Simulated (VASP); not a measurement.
# Cr2FeS4 (Daubreelite) with r2SCAN + rVV10: from relaxation to properties, part 2 of 6

How well does r2SCAN + rVV10 reproduce what experiment finds for Cr2FeS4 (Daubreelite)? The cell is relaxed first, and properties follow on it. The start is a cell from a database of measured crystal structures.

VASP 6.6.1; r2SCAN with rVV10, spin-polarised from a ferromagnetic start; plane waves and PAW (Cr_pv, Fe, S).

So far: The structure; Relaxing cell and atoms (r2SCAN + rVV10).

## (2) Relaxing cell and atoms (r2SCAN + rVV10) (continued)

OUTCAR, selected parts (step 2):

```text
ion  position               nearest neighbor table
   1  0.125  0.125  0.125-   8 2.40   9 2.40  10 2.40  11 2.40  13 2.40  14 2.40
   2  0.625  0.125  0.125-   7 2.40  12 2.40  10 2.40   9 2.40  13 2.40  14 2.40
   3  0.125  0.125  0.625-   7 2.40  12 2.40  10 2.40  11 2.40   8 2.40  13 2.40
   4  0.125  0.625  0.125-   7 2.40  12 2.40   9 2.40  11 2.40   8 2.40  14 2.40
   5  0.750  0.750  0.750-   9 2.32  11 2.32  13 2.32   7 2.32
   6  0.500  0.500  0.500-   8 2.32  10 2.32  14 2.32  12 2.32
   7  0.885  0.885  0.885-   5 2.32   3 2.40   4 2.40   2 2.40
   8  0.904  0.365  0.365-   6 2.32   1 2.40   4 2.40   3 2.40
   9  0.885  0.885  0.346-   5 2.32   1 2.40   4 2.40   2 2.40
  10  0.365  0.904  0.365-   6 2.32   1 2.40   3 2.40   2 2.40
  11  0.346  0.885  0.885-   5 2.32   1 2.40   4 2.40   3 2.40
  12  0.365  0.365  0.365-   6 2.32   3 2.40   4 2.40   2 2.40
  13  0.885  0.346  0.885-   5 2.32   1 2.40   3 2.40   2 2.40
  14  0.365  0.365  0.904-   6 2.32   1 2.40   4 2.40   2 2.40

  LATTYP: Found a face centered cubic cell.
 ALAT       =     9.9763000000

 Subroutine GETGRP returns: Found 48 space group operations
 (whereof 24 operations were pure point group operations)

The static configuration has the point symmetry T_d .
 The point group associated with its full space group is O_h .

 Found      8 irreducible k-points:

   k-points           NKPTS =      8   k-points in BZ     NKDIM =      8   number of bands    NBANDS=     88

   dimension x,y,z NGX =    48 NGY =   48 NGZ =   48
   dimension x,y,z NGXF=    96 NGYF=   96 NGZF=   96

   ENCUT  =  400.0 eV  29.40 Ry    5.42 a.u.  11.50 11.50 11.50*2*pi/ulx,y,z

   NELECT =     112.0000    total number of electrons

 k-points in reciprocal lattice and weights: Automatic mesh
   0.00000000  0.00000000  0.00000000       0.016
   0.25000000  0.00000000  0.00000000       0.125
   0.50000000  0.00000000  0.00000000       0.062
   0.25000000  0.25000000  0.00000000       0.094
   0.50000000  0.25000000  0.00000000       0.375
  -0.25000000  0.25000000  0.00000000       0.188
   0.50000000  0.50000000  0.00000000       0.047
  -0.25000000  0.50000000  0.25000000       0.094

 average (electrostatic) potential at core
       1 -75.7699       2 -75.7699       3 -75.7699       4 -75.7699       5 -49.5512
       6 -49.5512       7 -88.8542       8 -88.8542       9 -88.8542      10 -88.8542
      11 -88.8542      12 -88.8542      13 -88.8542      14 -88.8542

 E-fermi :   5.6580

 spin component 1
 k-point     1 :       0.0000    0.0000    0.0000
  band No.  band energies     occupation
    ...
     62       4.0553      1.00000
     63       4.0553      1.00000
     64       5.2387      1.00000
     65       5.2388      1.00000
     66       5.2388      1.00000
     67       6.8807      0.00000
     68       6.8807      0.00000
     69       6.8807      0.00000
     70       6.8880      0.00000
     71       7.7643      0.00000
    ...

 k-point     2 :       0.2500    0.0000    0.0000
  band No.  band energies     occupation
    ...
     62       4.1518      1.00000
     63       4.1717      1.00000
     64       4.7976      1.00000
     65       5.1795      1.00000
     66       5.1795      1.00000
     67       6.8862      0.00000
     68       6.8866      0.00000
     69       6.8866      0.00000
     70       6.8941      0.00000
     71       7.3966      0.00000
    ...

 k-point     3 :       0.5000    0.0000    0.0000
  band No.  band energies     occupation
    ...
     62       4.5557      1.00000
     63       4.6139      1.00000
     64       4.6140      1.00000
     65       4.8391      1.00000
     66       4.8391      1.00000
     67       6.8898      0.00000
     68       6.8900      0.00000
     69       6.8900      0.00000
     70       6.8957      0.00000
     71       7.0736      0.00000
    ...

 k-point     4 :       0.2500    0.2500    0.0000
  band No.  band energies     occupation
    ...
     62       4.2533      1.00000
     63       4.3738      1.00000
     64       4.5074      1.00000
     65       5.2067      1.00000
     66       5.2067      1.00000
     67       6.8846      0.00000
     68       6.8878      0.00000
     69       6.8879      0.00000
     70       6.8927      0.00000
     71       7.1047      0.00000
    ...

 k-point     5 :       0.5000    0.2500    0.0000
  band No.  band energies     occupation
    ...
     62       4.4718      1.00000
     63       4.5151      1.00000
     64       4.6104      1.00000
     65       5.0069      1.00000
     66       5.0265      1.00000
     67       6.7661      0.00000
     68       6.8326      0.00000
     69       6.8903      0.00000
     70       6.8923      0.00000
     71       6.8952      0.00000
    ...

 k-point     6 :      -0.2500    0.2500    0.0000
  band No.  band energies     occupation
    ...
     62       4.3682      1.00000
     63       4.4294      1.00000
     64       4.5006      1.00000
     65       4.8666      1.00000
     66       5.1765      1.00000
     67       6.8897      0.00000
     68       6.8898      0.00000
     69       6.8900      0.00000
     70       6.8958      0.00000
     71       7.1334      0.00000
    ...

  Total       -0.0109261     -0.0109261     -0.0109261     -0.0000000      0.0000000      0.0000000
  in kB       -0.0706407     -0.0706407     -0.0706407     -0.0000000      0.0000000      0.0000000
  external PRESSURE =      -0.0706407 kB  Pullay stress =       0.0000000 kB

  energy-cutoff  :      400.00
  volume of cell :      247.81
      direct lattice vectors                 reciprocal lattice vectors
     0.000000000  4.985360665  4.985360665    -0.100293646  0.100293646  0.100293646
     4.985360665  0.000000000  4.985360665     0.100293646 -0.100293646  0.100293646
     4.985360665  4.985360665 -0.000000000     0.100293646  0.100293646 -0.100293646

 POSITION                                       TOTAL-FORCE (eV/Angst)
 -----------------------------------------------------------------------------------
      1.24634      1.24634      1.24634         0.000000      0.000000      0.000000
      1.24634      3.73902      3.73902         0.000000      0.000000      0.000000
      3.73902      3.73902      1.24634         0.000000      0.000000      0.000000
      3.73902      1.24634      3.73902         0.000000      0.000000      0.000000
      7.47804      7.47804      7.47804         0.000000      0.000000      0.000000
      4.98536      4.98536      4.98536         0.000000      0.000000      0.000000
      8.80976      8.80976      8.80976        -0.002731     -0.002731     -0.002731
      3.65364      6.31708      6.31708         0.002731     -0.002731     -0.002731
      6.14632      6.14632      8.80976         0.002731      0.002731     -0.002731
      6.31708      3.65364      6.31708        -0.002731      0.002731     -0.002731
      8.80976      6.14632      6.14632        -0.002731      0.002731      0.002731
      3.65364      3.65364      3.65364         0.002731      0.002731      0.002731
      6.14632      8.80976      6.14632         0.002731     -0.002731      0.002731
      6.31708      6.31708      3.65364        -0.002731     -0.002731      0.002731
 -----------------------------------------------------------------------------------
    total drift:                                0.000000      0.000000      0.000000

  FREE ENERGIE OF THE ION-ELECTRON SYSTEM (eV)
  ---------------------------------------------------
  free  energy   TOTEN  =      -162.8123361909 eV

  energy  without entropy=     -162.7891163525  energy(sigma->0) =     -162.80072627

 reached required accuracy - stopping structural energy minimisation

 total charge
# of ion       s       p       d       tot
------------------------------------------
    1        0.421   6.281   4.026  10.728
    2        0.421   6.281   4.026  10.728
    3        0.421   6.281   4.026  10.728
    4        0.421   6.281   4.026  10.728
    5        0.381   0.445   6.040   6.865
    6        0.381   0.445   6.040   6.865
    7        1.314   2.463   0.000   3.777
    8        1.314   2.463   0.000   3.777
    9        1.314   2.463   0.000   3.777
   10        1.314   2.463   0.000   3.777
   11        1.314   2.463   0.000   3.777
   12        1.314   2.463   0.000   3.777
   13        1.314   2.463   0.000   3.777
   14        1.314   2.463   0.000   3.777
--------------------------------------------------
tot         12.956  45.717  28.184  86.857

 magnetization (x)
# of ion       s       p       d       tot
------------------------------------------
    1        0.074   0.051   2.954   3.079
    2        0.074   0.051   2.954   3.079
    3        0.074   0.051   2.954   3.079
    4        0.074   0.051   2.954   3.079
    5        0.043   0.077   3.284   3.404
    6        0.043   0.077   3.284   3.404
    7        0.001  -0.033   0.000  -0.033
    8        0.001  -0.033   0.000  -0.033
    9        0.001  -0.033   0.000  -0.033
   10        0.001  -0.033   0.000  -0.033
   11        0.001  -0.033   0.000  -0.033
   12        0.001  -0.033   0.000  -0.033
   13        0.001  -0.033   0.000  -0.033
   14        0.001  -0.033   0.000  -0.033
--------------------------------------------------
tot          0.386   0.091  18.384  18.860

[... 6 further parts left out ...]
```

CONTCAR:

```
Cr2FeS4
   1.00000000000000
     0.0000000000000000    4.9853606651372910    4.9853606651372910
     4.9853606651372910    0.0000000000000000    4.9853606651372910
     4.9853606651372910    4.9853606651372910   -0.0000000000000000
  Cr              Fe              S
     4     2     8
Direct
     0.1250000000000000    0.1250000000000000    0.1250000000000000
     0.6250000000000000    0.1250000000000000    0.1250000000000000
     0.1250000000000000    0.1250000000000000    0.6250000000000000
     0.1250000000000000    0.6250000000000000    0.1250000000000000
     0.7500000000000000    0.7500000000000000    0.7500000000000000
     0.5000000000000000    0.5000000000000000    0.5000000000000000
     0.8835634146338054    0.8835634146338054    0.8835634146338054
     0.9006902439014093    0.3664365853661946    0.3664365853661946
     0.8835634146338054    0.8835634146338054    0.3493097560985908
     0.3664365853661946    0.9006902439014093    0.3664365853661946
     0.3493097560985908    0.8835634146338054    0.8835634146338054
     0.3664365853661946    0.3664365853661946    0.3664365853661946
     0.8835634146338054    0.3493097560985908    0.8835634146338054
     0.3664365853661946    0.3664365853661946    0.9006902439014093
```

The magnetic state follows from one typed start and may not be the lowest. The k-mesh is coarse for a metal. The PAW data sets were made with PBE, which is usual practice but a small mismatch for other functionals. The run keeps the 48 symmetry operations of its start, so it cannot find a distortion of lower symmetry.

The steps of the relaxation:

```csv
step,energy less that of the first step (eV),largest force (eV/Å),pressure (GPa),volume (Å³)
1,0.0000,0.2730,0.17,248.23
2,-0.0171,0.0481,-0.38,248.89
3,-0.0174,0.0228,-0.45,248.97
4,-0.0188,0.0046,0.21,247.25
5,-0.0192,0.0047,-0.01,247.81
```

| conventional cell, symmetrised | before | after | change |
| --- | --- | --- | --- |
| a (Å) | 9.976 | 9.971 | -0.1 % |
| b (Å) | 9.976 | 9.971 | -0.1 % |
| c (Å) | 9.976 | 9.971 | -0.1 % |
| volume (Å³/atom) | 17.73 | 17.70 | -0.2 % |

The atoms that moved most (Å, as changes of fractional coordinates times the final cell):

| atom | dx | dy | dz | length |
| --- | --- | --- | --- | --- |
| S12 | 0.010 | 0.010 | 0.010 | 0.017 |
| S7 | -0.010 | -0.010 | -0.010 | 0.017 |
| S8 | 0.010 | -0.010 | -0.010 | 0.017 |
| S9 | 0.010 | 0.010 | -0.010 | 0.017 |
| S10 | -0.010 | 0.010 | -0.010 | 0.017 |
| S11 | -0.010 | 0.010 | 0.010 | 0.017 |
| S13 | 0.010 | -0.010 | 0.010 | 0.017 |
| S14 | -0.010 | -0.010 | 0.010 | 0.017 |

The relaxed structure:

```cif
data_structure
_symmetry_space_group_name_H-M 'P 1'
_symmetry_Int_Tables_number 1
_cell_length_a 7.0504
_cell_length_b 7.0504
_cell_length_c 7.0504
_cell_angle_alpha 60.000
_cell_angle_beta 60.000
_cell_angle_gamma 60.000
_cell_volume 247.81
loop_
_atom_site_label
_atom_site_type_symbol
_atom_site_fract_x
_atom_site_fract_y
_atom_site_fract_z
_atom_site_occupancy
Cr1 Cr 0.12500 0.12500 0.12500 1
Cr2 Cr 0.62500 0.12500 0.12500 1
Cr3 Cr 0.12500 0.12500 0.62500 1
Cr4 Cr 0.12500 0.62500 0.12500 1
Fe5 Fe 0.75000 0.75000 0.75000 1
Fe6 Fe 0.50000 0.50000 0.50000 1
S7 S 0.88356 0.88356 0.88356 1
S8 S 0.90069 0.36644 0.36644 1
S9 S 0.88356 0.88356 0.34931 1
S10 S 0.36644 0.90069 0.36644 1
S11 S 0.34931 0.88356 0.88356 1
S12 S 0.36644 0.36644 0.36644 1
S13 S 0.88356 0.34931 0.88356 1
S14 S 0.36644 0.36644 0.90069 1
```

This step gave:

```yaml
electrons: 112
bands: 88
irreducible_k_points: 8
symmetry_operations: 48
free_energy_toten: -162.8123 eV
energy_at_zero_smearing: -162.8007 eV
fermi_energy: 5.658 eV
pressure: -0.007064 GPa
moment_of_the_cell_from_the_last_line_of_the_log: 20 μB
metallic: yes
scf_cycles_over_all_ionic_steps: 68
```

Spin moment in the PAW sphere by atom:

```csv
atom,spin moment in the PAW sphere (μB)
Cr1,3.08
Cr2,3.08
Cr3,3.08
Cr4,3.08
Fe5,3.40
Fe6,3.40
S7,-0.03
S8,-0.03
S9,-0.03
S10,-0.03
S11,-0.03
S12,-0.03
S13,-0.03
S14,-0.03
```

It ends with a largest force of 0.005 eV/Å and a pressure of -0.01 GPa. The volume lies -0.2 % from that of the database's start, which holds the thermal and zero-point expansion of its experiment.

Wall times in the study that this comes from, which may hold more runs than are used here (VASP, r2SCAN+rVV10, spin-polarised, Cr2FeS4, 14 atoms, cutoff 400 eV), all on 8 MPI ranks of AMD EPYC 9R45 (Zen 5), shared host:

| run | k-mesh | wall time |
| --- | --- | --- |
| cell relaxation | 4×4×4 | 19 min |
| SCF | 4×4×4 | 3 min |
| SCF and bands | 4×4×4 | 19 min |
| SCF and DOS | 5×5×5 | 5.7 min |

[end of part 2 of 6]

[Lines on the potential files, build, host, timing and source positions are cut from VASP's logs without a mark.]

[Logs are printed without paths, hosts, clocks, repeated set-up lines and the standing remarks that a program may print on its own settings, such as how far it seeks lower states.]

[Hosts, paths, dates, database ids (printed as entryN), source tags and the programs' standing remarks are cut or masked in the printed files.]

[A measured line is paired with the nearest computed mode of its activity, which favours agreement.]

[In band tables of VASP the shares of atoms and orbitals are scaled to a sum of 1 inside the atoms' spheres.]
